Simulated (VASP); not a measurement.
# Li2S (Fm-3m) in VASP: notebook

Runs on Li2S. Level: PBE. Tasks: single point, relaxation of cell and atoms.

Program: VASP 6.6.1. These are calculated values, not measurements. Logs are shortened: lines on timing, memory, paths and dates and some standing lists are left out, and cuts for length are marked.

### Step 1. The cell of the first run

It takes space group Fm-3m (No. 225, cubic). The conventional cell has a = 5.706 Å, b = 5.706 Å, c = 5.706 Å, α = 90.00°, β = 90.00°, γ = 90.00°. Li (site symmetry -43m) has 4 S at 2.47 Å and 6 Li at 2.85 Å within 3.3 Å. S (site symmetry m-3m) has 8 Li at 2.47 Å within 3.3 Å.

### Step 2. Single point, PBE

Input file INCAR:

```
  PREC = Accurate
  ENCUT = 520
  EDIFF = 1E-7
  ISMEAR = 0
  SIGMA = 0.01
  LREAL = False
  LASPH = True
  NELM = 60
  ALGO = Normal
  ISIF = 2
  LWAVE = False
  LCHARG = False
  GGA = PE
  NBANDS = 13
```

Input file KPOINTS:

```
regular mesh
0
Gamma
  8 8 8
```

Input file POSCAR:

```
Li2S
1.0
   -2.8528528087      0.0000000000      2.8528528087
    0.0000000000      2.8528528087      2.8528528087
   -2.8528528087      2.8528528087      0.0000000000
Li S
2 1
Direct
    0.7500000000      0.7500000000      0.7500000000
    0.2500000000      0.2500000000      0.2500000000
    0.0000000000      0.0000000000      0.0000000000
```

Potentials or basis: VASP PAW PBE potentials, release 64 (Li_sv, S).

The run is started by

```sh
cat potpaw_PBE.64/Li_sv/POTCAR potpaw_PBE.64/S/POTCAR > POTCAR
mpirun -np 1 vasp_std > vasp.out
```

OUTCAR:

```text
PREC = Accurate
   ENCUT = 520
   EDIFF = 1E-7
   ISMEAR = 0
   LREAL = False
   LASPH = True
   NELM = 60
   ISIF = 2
   GGA = PE

 ion  position               nearest neighbor table
   1  0.750  0.750  0.750-   3 2.47   3 2.47   3 2.47   3 2.47
   2  0.250  0.250  0.250-   3 2.47   3 2.47   3 2.47   3 2.47
   3  0.000  0.000  0.000-   1 2.47   1 2.47   1 2.47   1 2.47   2 2.47   2 2.47   2 2.47   2 2.47

  LATTYP: Found a face centered cubic cell.
 ALAT       =     5.7057056174

  Lattice vectors:

 A1 = (  -2.8528528087,   0.0000000000,   2.8528528087)
 A2 = (   0.0000000000,   2.8528528087,   2.8528528087)
 A3 = (  -2.8528528087,   2.8528528087,   0.0000000000)

Analysis of symmetry for initial positions (statically):
=====================================================================
 Subroutine PRICEL returns:
 Original cell was already a primitive cell.

 Routine SETGRP: Setting up the symmetry group for a
 face centered cubic supercell.

 Subroutine GETGRP returns: Found 48 space group operations
 (whereof 48 operations were pure point group operations)
 out of a pool of 48 trial point group operations.

The static configuration has the point symmetry O_h .

Analysis of symmetry for dynamics (positions and initial velocities):
=====================================================================
 Subroutine PRICEL returns:
 Original cell was already a primitive cell.

 Routine SETGRP: Setting up the symmetry group for a
 face centered cubic supercell.

 Subroutine GETGRP returns: Found 48 space group operations
 (whereof 48 operations were pure point group operations)
 out of a pool of 48 trial point group operations.

The dynamic configuration has the point symmetry O_h .

 Subroutine INISYM returns: Found 48 space group operations
 (whereof 48 operations are pure point group operations),
 and found     1 'primitive' translations

----------------------------------------------------------------------------------------

                                     Primitive cell

  volume of cell :      46.4374

  direct lattice vectors                    reciprocal lattice vectors
    -2.852852809  0.000000000  2.852852809    -0.175263161 -0.175263161  0.175263161
     0.000000000  2.852852809  2.852852809     0.175263161  0.175263161  0.175263161
    -2.852852809  2.852852809  0.000000000    -0.175263161  0.175263161 -0.175263161

  length of vectors
     4.034543134  4.034543134  4.034543134     0.303564699  0.303564699  0.303564699

[... 94 lines left out ...]
   NUPDOWN=      -1.0000    fix difference up-down
   EMIN   =  10.00;   EMAX   =-10.00  energy-range for DOS
   EFERMI =   0.00;   METHOD = LEGACY
   ISMEAR =     0;   SIGMA  =   0.01  broadening in eV -4-tet -1-fermi 0-gaus
   EFERMI_NEDOS =   21; number of points for ismear=-14 and -15
   IALGO  =     38    algorithm
   IMIX   =      4    mixing-type and parameters
     AMIX     =   0.40;   BMIX     =  1.00
     AMIX_MAG =   1.60;   BMIX_MAG =  1.00
  volume/ion in A,a.u.               =      15.48       104.46
  Fermi-wavevector in a.u.,A,eV,Ry     =   1.042748  1.970507 14.793923  1.087323
  Thomas-Fermi vector in A             =   2.177426
   LORBIT       =      0    0 simple, 1 ext, 2 COOP (PROOUT), +10 PAW based schemes
   GGA     = PE    functional components
   LHFCALC =     F    Hartree Fock is set to
   AEXX    =    0.0000 exact exchange contribution
   IVDW    =     0    specifies the selected vdW correction
   LEPSILON=     F    determine dielectric tensor
   LRPA    =     F    only Hartree local field effects (RPA)
 non-spin polarized calculation
 Gauss-broadening in eV      SIGMA  =   0.01
  energy-cutoff  :      520.00
  volume of cell :       46.44
 maximum number of plane-waves:      1283
   NGX = 15   NGY = 15   NGZ = 15

 number of electron      11.9999985 magnetization

 Free energy of the ion-electron system (eV)
  ---------------------------------------------------
  ext. energy  EPLUGINS =         0.00000000
  ---------------------------------------------------
  free energy    TOTEN  =       -11.99601735 eV

  energy without entropy =      -11.99601735  energy(sigma->0) =      -11.99601735

 E-fermi :   1.5917     XC(G=0):  -8.4919

 val. band max:        1.4399210071   @ k =   0.0000   0.0000   0.0000
 cond. band min:       4.8310022175   @ k =   0.5000   0.5000   0.0000
 fundamental gap:      3.3910812104
 Fermi energy:         1.5917240635

 k-point     1 :       0.0000    0.0000    0.0000
  band No.  band energies     occupation
      1     -42.7485      2.00000
      2     -42.7065      2.00000
      3      -9.5721      2.00000
      4       1.4399      2.00000
      5       1.4399      2.00000
      6       1.4399      2.00000
      7       5.6954      0.00000
      8       7.6674      0.00000
      9       7.6674      0.00000
     10       7.6674      0.00000
     11      12.6086      0.00000
     12      12.6086      0.00000
     13      13.8457      0.00000
[... 354 lines left out ...]
  band No.  band energies     occupation
      1     -42.7266      2.00000
      2     -42.7265      2.00000
      3      -9.0769      2.00000
      4      -1.1213      2.00000
      5       0.2045      2.00000
      6       0.5421      2.00000
      7       7.2982      0.00000
      8       8.0749      0.00000
      9       9.7822      0.00000
     10      10.4207      0.00000
     11      11.7659      0.00000
     12      13.0786      0.00000
     13      14.8051      0.00000

 [... further k-points ...]

------------------------ aborting loop because EDIFF is reached ----------------------------------------

  FORCE on cell =-STRESS in cart. coord.  units (eV):
  Direction    XX          YY          ZZ          XY          YZ          ZX
  --------------------------------------------------------------------------------------
  -------------------------------------------------------------------------------------
  Total       -0.0265228     -0.0265228     -0.0265228     -0.0000000      0.0000000     -0.0000000
  in kB       -0.9150856     -0.9150856     -0.9150856     -0.0000000      0.0000000     -0.0000000
  external PRESSURE =      -0.9150856 kB  Pullay stress =       0.0000000 kB

 VOLUME and BASIS-vectors are now :
 -----------------------------------------------------------------------------
  energy-cutoff  :      520.00
  volume of cell :       46.44
      direct lattice vectors                 reciprocal lattice vectors
    -2.852852809  0.000000000  2.852852809    -0.175263161 -0.175263161  0.175263161
     0.000000000  2.852852809  2.852852809     0.175263161  0.175263161  0.175263161
    -2.852852809  2.852852809  0.000000000    -0.175263161  0.175263161 -0.175263161

 POSITION                                       TOTAL-FORCE (eV/Angst)
 -----------------------------------------------------------------------------------
     -4.27928      4.27928      4.27928        -0.000000      0.000000      0.000000
     -1.42643      1.42643      1.42643         0.000000     -0.000000     -0.000000
      0.00000      0.00000      0.00000         0.000000     -0.000000     -0.000000
 -----------------------------------------------------------------------------------
    total drift:                                0.000000      0.000000      0.000000

  FREE ENERGIE OF THE ION-ELECTRON SYSTEM (eV)
  ---------------------------------------------------
  free  energy   TOTEN  =       -11.9960173471 eV

  energy  without entropy=      -11.9960173471  energy(sigma->0) =      -11.99601735
```

OSZICAR:

```text
N       E                     dE             d eps       ncg     rms          rms(c)
DAV:   1     0.477687379603E+02    0.47769E+02   -0.52365E+03   762   0.885E+02
DAV:   2    -0.480523277278E+01   -0.52574E+02   -0.48968E+02   956   0.192E+02
DAV:   3    -0.120993427804E+02   -0.72941E+01   -0.72415E+01  1407   0.479E+01
DAV:   4    -0.122961662498E+02   -0.19682E+00   -0.19676E+00   996   0.103E+01
DAV:   5    -0.123001668614E+02   -0.40006E-02   -0.40006E-02  1200   0.131E+00    0.386E+00
DAV:   6    -0.120005792540E+02    0.29959E+00   -0.51110E-01   893   0.285E+00    0.289E+00
DAV:   7    -0.119852067648E+02    0.15372E-01   -0.13671E-01  1055   0.165E+00    0.180E+00
DAV:   8    -0.119964124906E+02   -0.11206E-01   -0.28674E-02   963   0.927E-01    0.784E-01
DAV:   9    -0.119958346014E+02    0.57789E-03   -0.10260E-03  1032   0.191E-01    0.478E-01
DAV:  10    -0.119960319184E+02   -0.19732E-03   -0.15892E-03   829   0.196E-01    0.293E-01
DAV:  11    -0.119960121141E+02    0.19804E-04   -0.10638E-04  1101   0.673E-02    0.102E-01
DAV:  12    -0.119960151783E+02   -0.30642E-05   -0.28686E-06   964   0.131E-02    0.768E-02
DAV:  13    -0.119960173474E+02   -0.21691E-05   -0.12378E-05   942   0.178E-02    0.372E-03
DAV:  14    -0.119960173471E+02    0.29797E-09   -0.68987E-07  1005   0.669E-03
   1 F= -.11996017E+02 E0= -.11996017E+02  d E =-.274877-104
```

Wall time 39 s (1 thread of AMD EPYC 7R13 (Zen 3), shared host); peak memory 0.13 GiB.

Results:

```
Free energy            : -11.9960 eV
Band gap on the k mesh : 3.39 eV, indirect (least direct gap 4.26 eV)
```

Caveat: the cutoff is under 1.25 times the usual one of these potentials, so pressure, stress and relaxed cells hold a basis-set (Pulay) error. Expect the measured gap to be larger: semilocal functionals such as PBE lack the derivative discontinuity.

### Step 3. Relaxation of cell and atoms, PBE

Input file INCAR:

```
ALGO = Normal ; EDIFF = 1E-7
EDIFFG = -0.001 ; ENCUT = 750
GGA = PE ; GGA_COMPAT = F
IBRION = 2 ; ISIF = 3
ISMEAR = 0 ; LASPH = T
LCHARG = F ; LREAL = F
LWAVE = F ; NELM = 120
NELMIN = 4 ; NSW = 80
PREC = Accurate ; SIGMA = 0.01
```

Input file KPOINTS:

```
k-points
0
Gamma
  8 8 8
```

POSCAR is that of step 2.

Potentials or basis: VASP PAW PBE potentials, release 64 (Li_sv, S).

The run is started by

```sh
cat potpaw_PBE.64/Li_sv/POTCAR potpaw_PBE.64/S/POTCAR > POTCAR
mpirun -np 1 vasp_std > vasp.out
```

Run time: 32 s. Hardware: 1 thread of Intel Xeon Platinum 8488C (Sapphire Rapids), shared host; peak memory 0.2 GiB.

It converged, with:

| Item | Value |
| --- | --- |
| Free energy | -11.9951 eV |
| Relaxed volume | 15.43 Å³/atom |
| Relaxed cell | a = 4.031 Å, b = 4.031 Å, c = 4.031 Å, α = 60.00°, β = 60.00°, γ = 60.00° |
| Space group after relaxing (to 0.05 Å) | Fm-3m (No. 225) |
| Energy gained by relaxing | 0.0 meV/atom |
| Ionic steps | 3 |
| Pressure after relaxing | 0.0 GPa |
| Band gap on the k mesh | 3.39 eV, indirect (least direct gap 4.26 eV) |

Final structure:
```cif
data_structure
_symmetry_space_group_name_H-M 'P 1'
_symmetry_Int_Tables_number 1
_cell_length_a 4.0306
_cell_length_b 4.0306
_cell_length_c 4.0306
_cell_angle_alpha 60.000
_cell_angle_beta 60.000
_cell_angle_gamma 60.000
_cell_volume 46.30
loop_
_atom_site_label
_atom_site_type_symbol
_atom_site_fract_x
_atom_site_fract_y
_atom_site_fract_z
_atom_site_occupancy
Li1 Li 0.75000 0.75000 0.75000 1
Li2 Li 0.25000 0.25000 0.25000 1
S1 S 0.00000 0.00000 0.00000 1
```

Levels at points of the mesh, in eV from the valence-band top:
```csv
k point,band 4,band 5,band 6,band 7,band 8,band 9
"(0.00, 0.00, 0.00)",0.00,0.00,0.00,4.26,6.23,6.23
"(0.50, 0.00, 0.00)",-2.87,-0.51,-0.51,6.10,6.58,6.58
"(0.50, 0.50, 0.00)",-2.16,-1.42,-1.42,3.39,7.08,11.08
```
